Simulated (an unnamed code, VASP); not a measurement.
# Ge (Germanium) in two plane-wave programs, part 2 of 5

Wanted: the spread between two codes on one cell, functional and k mesh. The structure shown is the start of the unnamed-code relaxation below; VASP solves that cell, so the two are compared at the walk's first step.

VASP 6.6.1 and the unnamed code.

So far: Starting point; the unnamed code: relaxation, LDA.

## Step 3: VASP: single point, LDA, start cell, pair 1

Level of this step: LDA; plane waves and PAW (Ge_d) (VASP).

The same cell, functional (in two slightly different forms), mesh and smearing now go to VASP, with its own data sets.

Lines of VASP's logs that name or quote its potential files are left out.

The input, INCAR:

```
SYSTEM = Ge
PREC = Accurate
ENCUT = 410
EDIFF = 1E-06
NELM = 120
ISMEAR = 0
SIGMA = 0.015
LREAL = .FALSE.
ALGO = Normal
GGA = PW92
NBANDS = 20
LORBIT = 11
LWAVE = .FALSE.
LCHARG = .FALSE.
ISIF = 2
ISYM = 2
LASPH = .TRUE.
GGA_COMPAT = .FALSE.
EFERMI = MIDGAP
KPAR = 2
```

The input, POSCAR:

```
Ge
1.0
   -0.0284100000      2.7829380000      2.8214440000
    2.7829380000     -0.0284100000      2.8214440000
    2.7545280000      2.7545280000      0.0000000000
Ge
2
Direct
    0.4993067380      0.4993067380      0.5006460670
    0.7506932620      0.7506932620      0.7493535699
```

The input, KPOINTS:

```
Points of the shifted mesh
1728
Reciprocal
 0.0416666667  0.0416666667  0.0416666667 1
 0.0416666667  0.0416666667  0.1250000000 1
 0.0416666667  0.0416666667  0.2083333333 1
 0.0416666667  0.0416666667  0.2916666667 1
 0.0416666667  0.0416666667  0.3750000000 1
 0.0416666667  0.0416666667  0.4583333333 1
 0.0416666667  0.0416666667  0.5416666667 1
 0.0416666667  0.0416666667  0.6250000000 1
 0.0416666667  0.0416666667  0.7083333333 1
 0.0416666667  0.0416666667  0.7916666667 1
 0.0416666667  0.0416666667  0.8750000000 1
 0.0416666667  0.0416666667  0.9583333333 1
 0.0416666667  0.1250000000  0.0416666667 1
 0.0416666667  0.1250000000  0.1250000000 1
 0.0416666667  0.1250000000  0.2083333333 1
 0.0416666667  0.1250000000  0.2916666667 1
 0.0416666667  0.1250000000  0.3750000000 1
 0.0416666667  0.1250000000  0.4583333333 1
 0.0416666667  0.1250000000  0.5416666667 1
 0.0416666667  0.1250000000  0.6250000000 1
 0.0416666667  0.1250000000  0.7083333333 1
 0.0416666667  0.1250000000  0.7916666667 1
 0.0416666667  0.1250000000  0.8750000000 1
 0.0416666667  0.1250000000  0.9583333333 1
 0.0416666667  0.2083333333  0.0416666667 1
 0.0416666667  0.2083333333  0.1250000000 1
 0.0416666667  0.2083333333  0.2083333333 1
 0.0416666667  0.2083333333  0.2916666667 1
 0.0416666667  0.2083333333  0.3750000000 1
 0.0416666667  0.2083333333  0.4583333333 1
 0.0416666667  0.2083333333  0.5416666667 1
 0.0416666667  0.2083333333  0.6250000000 1
 0.0416666667  0.2083333333  0.7083333333 1
 0.0416666667  0.2083333333  0.7916666667 1
 0.0416666667  0.2083333333  0.8750000000 1
 0.0416666667  0.2083333333  0.9583333333 1
 0.0416666667  0.2916666667  0.0416666667 1
 0.0416666667  0.2916666667  0.1250000000 1
 0.0416666667  0.2916666667  0.2083333333 1
 0.0416666667  0.2916666667  0.2916666667 1
 0.0416666667  0.2916666667  0.3750000000 1
 0.0416666667  0.2916666667  0.4583333333 1
 0.0416666667  0.2916666667  0.5416666667 1
 0.0416666667  0.2916666667  0.6250000000 1
 0.0416666667  0.2916666667  0.7083333333 1
 0.0416666667  0.2916666667  0.7916666667 1
 0.0416666667  0.2916666667  0.8750000000 1
 0.0416666667  0.2916666667  0.9583333333 1
 0.0416666667  0.3750000000  0.0416666667 1
 0.0416666667  0.3750000000  0.1250000000 1
 0.0416666667  0.3750000000  0.2083333333 1
 0.0416666667  0.3750000000  0.2916666667 1
 0.0416666667  0.3750000000  0.3750000000 1
 0.0416666667  0.3750000000  0.4583333333 1
 0.0416666667  0.3750000000  0.5416666667 1
 0.0416666667  0.3750000000  0.6250000000 1
 0.0416666667  0.3750000000  0.7083333333 1
 0.0416666667  0.3750000000  0.7916666667 1
 0.0416666667  0.3750000000  0.8750000000 1
 0.0416666667  0.3750000000  0.9583333333 1
 0.0416666667  0.4583333333  0.0416666667 1
 0.0416666667  0.4583333333  0.1250000000 1
 0.0416666667  0.4583333333  0.2083333333 1
 0.0416666667  0.4583333333  0.2916666667 1
 0.0416666667  0.4583333333  0.3750000000 1
 0.0416666667  0.4583333333  0.4583333333 1
 0.0416666667  0.4583333333  0.5416666667 1
 0.0416666667  0.4583333333  0.6250000000 1
 0.0416666667  0.4583333333  0.7083333333 1
 0.0416666667  0.4583333333  0.7916666667 1
 0.0416666667  0.4583333333  0.8750000000 1
 0.0416666667  0.4583333333  0.9583333333 1
 0.0416666667  0.5416666667  0.0416666667 1
 0.0416666667  0.5416666667  0.1250000000 1
 0.0416666667  0.5416666667  0.2083333333 1
 0.0416666667  0.5416666667  0.2916666667 1
 0.0416666667  0.5416666667  0.3750000000 1
 0.0416666667  0.5416666667  0.4583333333 1
 0.0416666667  0.5416666667  0.5416666667 1
 0.0416666667  0.5416666667  0.6250000000 1
 0.0416666667  0.5416666667  0.7083333333 1
 0.0416666667  0.5416666667  0.7916666667 1
 0.0416666667  0.5416666667  0.8750000000 1
 0.0416666667  0.5416666667  0.9583333333 1
 0.0416666667  0.6250000000  0.0416666667 1
 0.0416666667  0.6250000000  0.1250000000 1
 0.0416666667  0.6250000000  0.2083333333 1
 0.0416666667  0.6250000000  0.2916666667 1
 0.0416666667  0.6250000000  0.3750000000 1
 0.0416666667  0.6250000000  0.4583333333 1
 0.0416666667  0.6250000000  0.5416666667 1
 0.0416666667  0.6250000000  0.6250000000 1
 0.0416666667  0.6250000000  0.7083333333 1
 0.0416666667  0.6250000000  0.7916666667 1
 0.0416666667  0.6250000000  0.8750000000 1
 0.0416666667  0.6250000000  0.9583333333 1
 0.0416666667  0.7083333333  0.0416666667 1
 0.0416666667  0.7083333333  0.1250000000 1
 0.0416666667  0.7083333333  0.2083333333 1
 0.0416666667  0.7083333333  0.2916666667 1
 0.0416666667  0.7083333333  0.3750000000 1
 0.0416666667  0.7083333333  0.4583333333 1
 0.0416666667  0.7083333333  0.5416666667 1
 0.0416666667  0.7083333333  0.6250000000 1
 0.0416666667  0.7083333333  0.7083333333 1
 0.0416666667  0.7083333333  0.7916666667 1
 0.0416666667  0.7083333333  0.8750000000 1
 0.0416666667  0.7083333333  0.9583333333 1
 0.0416666667  0.7916666667  0.0416666667 1
 0.0416666667  0.7916666667  0.1250000000 1
 0.0416666667  0.7916666667  0.2083333333 1
 0.0416666667  0.7916666667  0.2916666667 1
[... 1390 lines left out ...]
 0.8750000000  0.4583333333  0.1250000000 1
 0.8750000000  0.4583333333  0.2083333333 1
 0.8750000000  0.4583333333  0.2916666667 1
 0.8750000000  0.4583333333  0.3750000000 1
 0.8750000000  0.4583333333  0.4583333333 1
 0.8750000000  0.4583333333  0.5416666667 1
 0.8750000000  0.4583333333  0.6250000000 1
 0.8750000000  0.4583333333  0.7083333333 1
 0.8750000000  0.4583333333  0.7916666667 1
 0.8750000000  0.4583333333  0.8750000000 1
 0.8750000000  0.4583333333  0.9583333333 1
 0.8750000000  0.5416666667  0.0416666667 1
 0.8750000000  0.5416666667  0.1250000000 1
 0.8750000000  0.5416666667  0.2083333333 1
 0.8750000000  0.5416666667  0.2916666667 1
 0.8750000000  0.5416666667  0.3750000000 1
 0.8750000000  0.5416666667  0.4583333333 1
 0.8750000000  0.5416666667  0.5416666667 1
 0.8750000000  0.5416666667  0.6250000000 1
 0.8750000000  0.5416666667  0.7083333333 1
 0.8750000000  0.5416666667  0.7916666667 1
 0.8750000000  0.5416666667  0.8750000000 1
 0.8750000000  0.5416666667  0.9583333333 1
 0.8750000000  0.6250000000  0.0416666667 1
 0.8750000000  0.6250000000  0.1250000000 1
 0.8750000000  0.6250000000  0.2083333333 1
 0.8750000000  0.6250000000  0.2916666667 1
 0.8750000000  0.6250000000  0.3750000000 1
 0.8750000000  0.6250000000  0.4583333333 1
 0.8750000000  0.6250000000  0.5416666667 1
 0.8750000000  0.6250000000  0.6250000000 1
 0.8750000000  0.6250000000  0.7083333333 1
 0.8750000000  0.6250000000  0.7916666667 1
 0.8750000000  0.6250000000  0.8750000000 1
 0.8750000000  0.6250000000  0.9583333333 1
 0.8750000000  0.7083333333  0.0416666667 1
 0.8750000000  0.7083333333  0.1250000000 1
 0.8750000000  0.7083333333  0.2083333333 1
 0.8750000000  0.7083333333  0.2916666667 1
 0.8750000000  0.7083333333  0.3750000000 1
 0.8750000000  0.7083333333  0.4583333333 1
 0.8750000000  0.7083333333  0.5416666667 1
 0.8750000000  0.7083333333  0.6250000000 1
 0.8750000000  0.7083333333  0.7083333333 1
 0.8750000000  0.7083333333  0.7916666667 1
 0.8750000000  0.7083333333  0.8750000000 1
 0.8750000000  0.7083333333  0.9583333333 1
 0.8750000000  0.7916666667  0.0416666667 1
 0.8750000000  0.7916666667  0.1250000000 1
 0.8750000000  0.7916666667  0.2083333333 1
 0.8750000000  0.7916666667  0.2916666667 1
 0.8750000000  0.7916666667  0.3750000000 1
 0.8750000000  0.7916666667  0.4583333333 1
 0.8750000000  0.7916666667  0.5416666667 1
 0.8750000000  0.7916666667  0.6250000000 1
 0.8750000000  0.7916666667  0.7083333333 1
 0.8750000000  0.7916666667  0.7916666667 1
 0.8750000000  0.7916666667  0.8750000000 1
 0.8750000000  0.7916666667  0.9583333333 1
 0.8750000000  0.8750000000  0.0416666667 1
 0.8750000000  0.8750000000  0.1250000000 1
 0.8750000000  0.8750000000  0.2083333333 1
 0.8750000000  0.8750000000  0.2916666667 1
 0.8750000000  0.8750000000  0.3750000000 1
 0.8750000000  0.8750000000  0.4583333333 1
 0.8750000000  0.8750000000  0.5416666667 1
 0.8750000000  0.8750000000  0.6250000000 1
 0.8750000000  0.8750000000  0.7083333333 1
 0.8750000000  0.8750000000  0.7916666667 1
 0.8750000000  0.8750000000  0.8750000000 1
 0.8750000000  0.8750000000  0.9583333333 1
 0.8750000000  0.9583333333  0.0416666667 1
 0.8750000000  0.9583333333  0.1250000000 1
 0.8750000000  0.9583333333  0.2083333333 1
 0.8750000000  0.9583333333  0.2916666667 1
 0.8750000000  0.9583333333  0.3750000000 1
 0.8750000000  0.9583333333  0.4583333333 1
 0.8750000000  0.9583333333  0.5416666667 1
 0.8750000000  0.9583333333  0.6250000000 1
 0.8750000000  0.9583333333  0.7083333333 1
 0.8750000000  0.9583333333  0.7916666667 1
 0.8750000000  0.9583333333  0.8750000000 1
 0.8750000000  0.9583333333  0.9583333333 1
 0.9583333333  0.0416666667  0.0416666667 1
 0.9583333333  0.0416666667  0.1250000000 1
 0.9583333333  0.0416666667  0.2083333333 1
 0.9583333333  0.0416666667  0.2916666667 1
 0.9583333333  0.0416666667  0.3750000000 1
 0.9583333333  0.0416666667  0.4583333333 1
 0.9583333333  0.0416666667  0.5416666667 1
 0.9583333333  0.0416666667  0.6250000000 1
 0.9583333333  0.0416666667  0.7083333333 1
 0.9583333333  0.0416666667  0.7916666667 1
 0.9583333333  0.0416666667  0.8750000000 1
 0.9583333333  0.0416666667  0.9583333333 1
 0.9583333333  0.1250000000  0.0416666667 1
 0.9583333333  0.1250000000  0.1250000000 1
 0.9583333333  0.1250000000  0.2083333333 1
 0.9583333333  0.1250000000  0.2916666667 1
 0.9583333333  0.1250000000  0.3750000000 1
 0.9583333333  0.1250000000  0.4583333333 1
 0.9583333333  0.1250000000  0.5416666667 1
 0.9583333333  0.1250000000  0.6250000000 1
 0.9583333333  0.1250000000  0.7083333333 1
 0.9583333333  0.1250000000  0.7916666667 1
 0.9583333333  0.1250000000  0.8750000000 1
 0.9583333333  0.1250000000  0.9583333333 1
 0.9583333333  0.2083333333  0.0416666667 1
 0.9583333333  0.2083333333  0.1250000000 1
 0.9583333333  0.2083333333  0.2083333333 1
 0.9583333333  0.2083333333  0.2916666667 1
 0.9583333333  0.2083333333  0.3750000000 1
 0.9583333333  0.2083333333  0.4583333333 1
 0.9583333333  0.2083333333  0.5416666667 1
 0.9583333333  0.2083333333  0.6250000000 1
 0.9583333333  0.2083333333  0.7083333333 1
 0.9583333333  0.2083333333  0.7916666667 1
 0.9583333333  0.2083333333  0.8750000000 1
 0.9583333333  0.2083333333  0.9583333333 1
 0.9583333333  0.2916666667  0.0416666667 1
 0.9583333333  0.2916666667  0.1250000000 1
 0.9583333333  0.2916666667  0.2083333333 1
 0.9583333333  0.2916666667  0.2916666667 1
 0.9583333333  0.2916666667  0.3750000000 1
 0.9583333333  0.2916666667  0.4583333333 1
 0.9583333333  0.2916666667  0.5416666667 1
 0.9583333333  0.2916666667  0.6250000000 1
 0.9583333333  0.2916666667  0.7083333333 1
 0.9583333333  0.2916666667  0.7916666667 1
 0.9583333333  0.2916666667  0.8750000000 1
 0.9583333333  0.2916666667  0.9583333333 1
 0.9583333333  0.3750000000  0.0416666667 1
 0.9583333333  0.3750000000  0.1250000000 1
 0.9583333333  0.3750000000  0.2083333333 1
 0.9583333333  0.3750000000  0.2916666667 1
 0.9583333333  0.3750000000  0.3750000000 1
 0.9583333333  0.3750000000  0.4583333333 1
 0.9583333333  0.3750000000  0.5416666667 1
 0.9583333333  0.3750000000  0.6250000000 1
 0.9583333333  0.3750000000  0.7083333333 1
 0.9583333333  0.3750000000  0.7916666667 1
 0.9583333333  0.3750000000  0.8750000000 1
 0.9583333333  0.3750000000  0.9583333333 1
 0.9583333333  0.4583333333  0.0416666667 1
 0.9583333333  0.4583333333  0.1250000000 1
 0.9583333333  0.4583333333  0.2083333333 1
 0.9583333333  0.4583333333  0.2916666667 1
 0.9583333333  0.4583333333  0.3750000000 1
 0.9583333333  0.4583333333  0.4583333333 1
 0.9583333333  0.4583333333  0.5416666667 1
 0.9583333333  0.4583333333  0.6250000000 1
 0.9583333333  0.4583333333  0.7083333333 1
 0.9583333333  0.4583333333  0.7916666667 1
 0.9583333333  0.4583333333  0.8750000000 1
 0.9583333333  0.4583333333  0.9583333333 1
 0.9583333333  0.5416666667  0.0416666667 1
 0.9583333333  0.5416666667  0.1250000000 1
 0.9583333333  0.5416666667  0.2083333333 1
 0.9583333333  0.5416666667  0.2916666667 1
 0.9583333333  0.5416666667  0.3750000000 1
 0.9583333333  0.5416666667  0.4583333333 1
 0.9583333333  0.5416666667  0.5416666667 1
 0.9583333333  0.5416666667  0.6250000000 1
 0.9583333333  0.5416666667  0.7083333333 1
 0.9583333333  0.5416666667  0.7916666667 1
 0.9583333333  0.5416666667  0.8750000000 1
 0.9583333333  0.5416666667  0.9583333333 1
 0.9583333333  0.6250000000  0.0416666667 1
 0.9583333333  0.6250000000  0.1250000000 1
 0.9583333333  0.6250000000  0.2083333333 1
 0.9583333333  0.6250000000  0.2916666667 1
 0.9583333333  0.6250000000  0.3750000000 1
 0.9583333333  0.6250000000  0.4583333333 1
 0.9583333333  0.6250000000  0.5416666667 1
 0.9583333333  0.6250000000  0.6250000000 1
 0.9583333333  0.6250000000  0.7083333333 1
 0.9583333333  0.6250000000  0.7916666667 1
 0.9583333333  0.6250000000  0.8750000000 1
 0.9583333333  0.6250000000  0.9583333333 1
 0.9583333333  0.7083333333  0.0416666667 1
 0.9583333333  0.7083333333  0.1250000000 1
 0.9583333333  0.7083333333  0.2083333333 1
 0.9583333333  0.7083333333  0.2916666667 1
 0.9583333333  0.7083333333  0.3750000000 1
 0.9583333333  0.7083333333  0.4583333333 1
 0.9583333333  0.7083333333  0.5416666667 1
 0.9583333333  0.7083333333  0.6250000000 1
 0.9583333333  0.7083333333  0.7083333333 1
 0.9583333333  0.7083333333  0.7916666667 1
 0.9583333333  0.7083333333  0.8750000000 1
 0.9583333333  0.7083333333  0.9583333333 1
 0.9583333333  0.7916666667  0.0416666667 1
 0.9583333333  0.7916666667  0.1250000000 1
 0.9583333333  0.7916666667  0.2083333333 1
 0.9583333333  0.7916666667  0.2916666667 1
 0.9583333333  0.7916666667  0.3750000000 1
 0.9583333333  0.7916666667  0.4583333333 1
 0.9583333333  0.7916666667  0.5416666667 1
 0.9583333333  0.7916666667  0.6250000000 1
 0.9583333333  0.7916666667  0.7083333333 1
 0.9583333333  0.7916666667  0.7916666667 1
 0.9583333333  0.7916666667  0.8750000000 1
 0.9583333333  0.7916666667  0.9583333333 1
 0.9583333333  0.8750000000  0.0416666667 1
 0.9583333333  0.8750000000  0.1250000000 1
 0.9583333333  0.8750000000  0.2083333333 1
 0.9583333333  0.8750000000  0.2916666667 1
 0.9583333333  0.8750000000  0.3750000000 1
 0.9583333333  0.8750000000  0.4583333333 1
 0.9583333333  0.8750000000  0.5416666667 1
 0.9583333333  0.8750000000  0.6250000000 1
 0.9583333333  0.8750000000  0.7083333333 1
 0.9583333333  0.8750000000  0.7916666667 1
 0.9583333333  0.8750000000  0.8750000000 1
 0.9583333333  0.8750000000  0.9583333333 1
 0.9583333333  0.9583333333  0.0416666667 1
 0.9583333333  0.9583333333  0.1250000000 1
 0.9583333333  0.9583333333  0.2083333333 1
 0.9583333333  0.9583333333  0.2916666667 1
 0.9583333333  0.9583333333  0.3750000000 1
 0.9583333333  0.9583333333  0.4583333333 1
 0.9583333333  0.9583333333  0.5416666667 1
 0.9583333333  0.9583333333  0.6250000000 1
 0.9583333333  0.9583333333  0.7083333333 1
 0.9583333333  0.9583333333  0.7916666667 1
 0.9583333333  0.9583333333  0.8750000000 1
 0.9583333333  0.9583333333  0.9583333333 1
```

The projector-augmented-wave data sets are Ge_d (LDA family, release 64).

Command:

```
mpirun -np 2 vasp_std
```

The log of the run:

```text
[banner, memory and clock lines left out]
running    2 mpi-ranks, on    1 nodes
 distrk:  each k-point on    1 cores,    2 groups
 distr:  one band on    1 cores,    1 groups

 POSCAR found type information on POSCAR Ge
 POSCAR found :  1 types and       2 ions
|                                                                             |
|               ----> ADVICE to this user running VASP <----                  |
|                                                                             |
|     You enforced a specific xc type in the INCAR file but a different       |
|     [... a line on the potential file left out ...]
|     I HOPE YOU KNOW WHAT YOU ARE DOING!                                     |
|                                                                             |

 LDA part: xc-table for (Slater(with rela. corr.)+PW92), standard interpolation
 POSCAR, INCAR and KPOINTS ok, starting setup
 FFT: planning ... GRIDC
 FFT: planning ... GRID_SOFT
 FFT: planning ... GRID
 WAVECAR not read
 entering main loop
       N       E                     dE             d eps       ncg     rms          rms(c)
DAV:   1     0.170654923997E+03    0.17065E+03   -0.13307E+04 74584   0.338E+03
DAV:   2     0.126418182670E+02   -0.15801E+03   -0.15388E+03 69292   0.534E+02
DAV:   3    -0.989057842233E+01   -0.22532E+02   -0.22389E+02 78080   0.136E+02
DAV:   4    -0.105570466218E+02   -0.66647E+00   -0.66610E+00 77340   0.277E+01
DAV:   5    -0.105674475124E+02   -0.10401E-01   -0.10401E-01 77784   0.371E+00    0.344E+00
DAV:   6    -0.104402757759E+02    0.12717E+00   -0.41019E-02 76088   0.164E+00    0.197E+00
DAV:   7    -0.103770597435E+02    0.63216E-01   -0.82759E-02 73156   0.210E+00    0.143E-01
DAV:   8    -0.103777672148E+02   -0.70747E-03   -0.58419E-03 77680   0.836E-01    0.444E-02
DAV:   9    -0.103777942544E+02   -0.27040E-04   -0.10055E-04 81924   0.109E-01    0.147E-02
DAV:  10    -0.103777911658E+02    0.30885E-05   -0.10279E-05 93472   0.462E-02    0.429E-03
DAV:  11    -0.103777909644E+02    0.20139E-06   -0.12481E-06 55228   0.829E-03
   1 F= -.10377791E+02 E0= -.10377791E+02  d E =-.267846E-16
```

(Continued in part 3 of 5.)

[Lines on the potential files, build, host, timing and source positions are cut from VASP's logs without a mark.]

[Logs are printed without paths, hosts, clocks, repeated set-up lines and the standing remarks that a program may print on its own settings, such as how far it seeks lower states.]

[Hosts, paths, dates, database ids (printed as entryN), source tags and the programs' standing remarks are cut or masked in the printed files.]

[VASP runs that did not converge can be left out without a line of their own.]
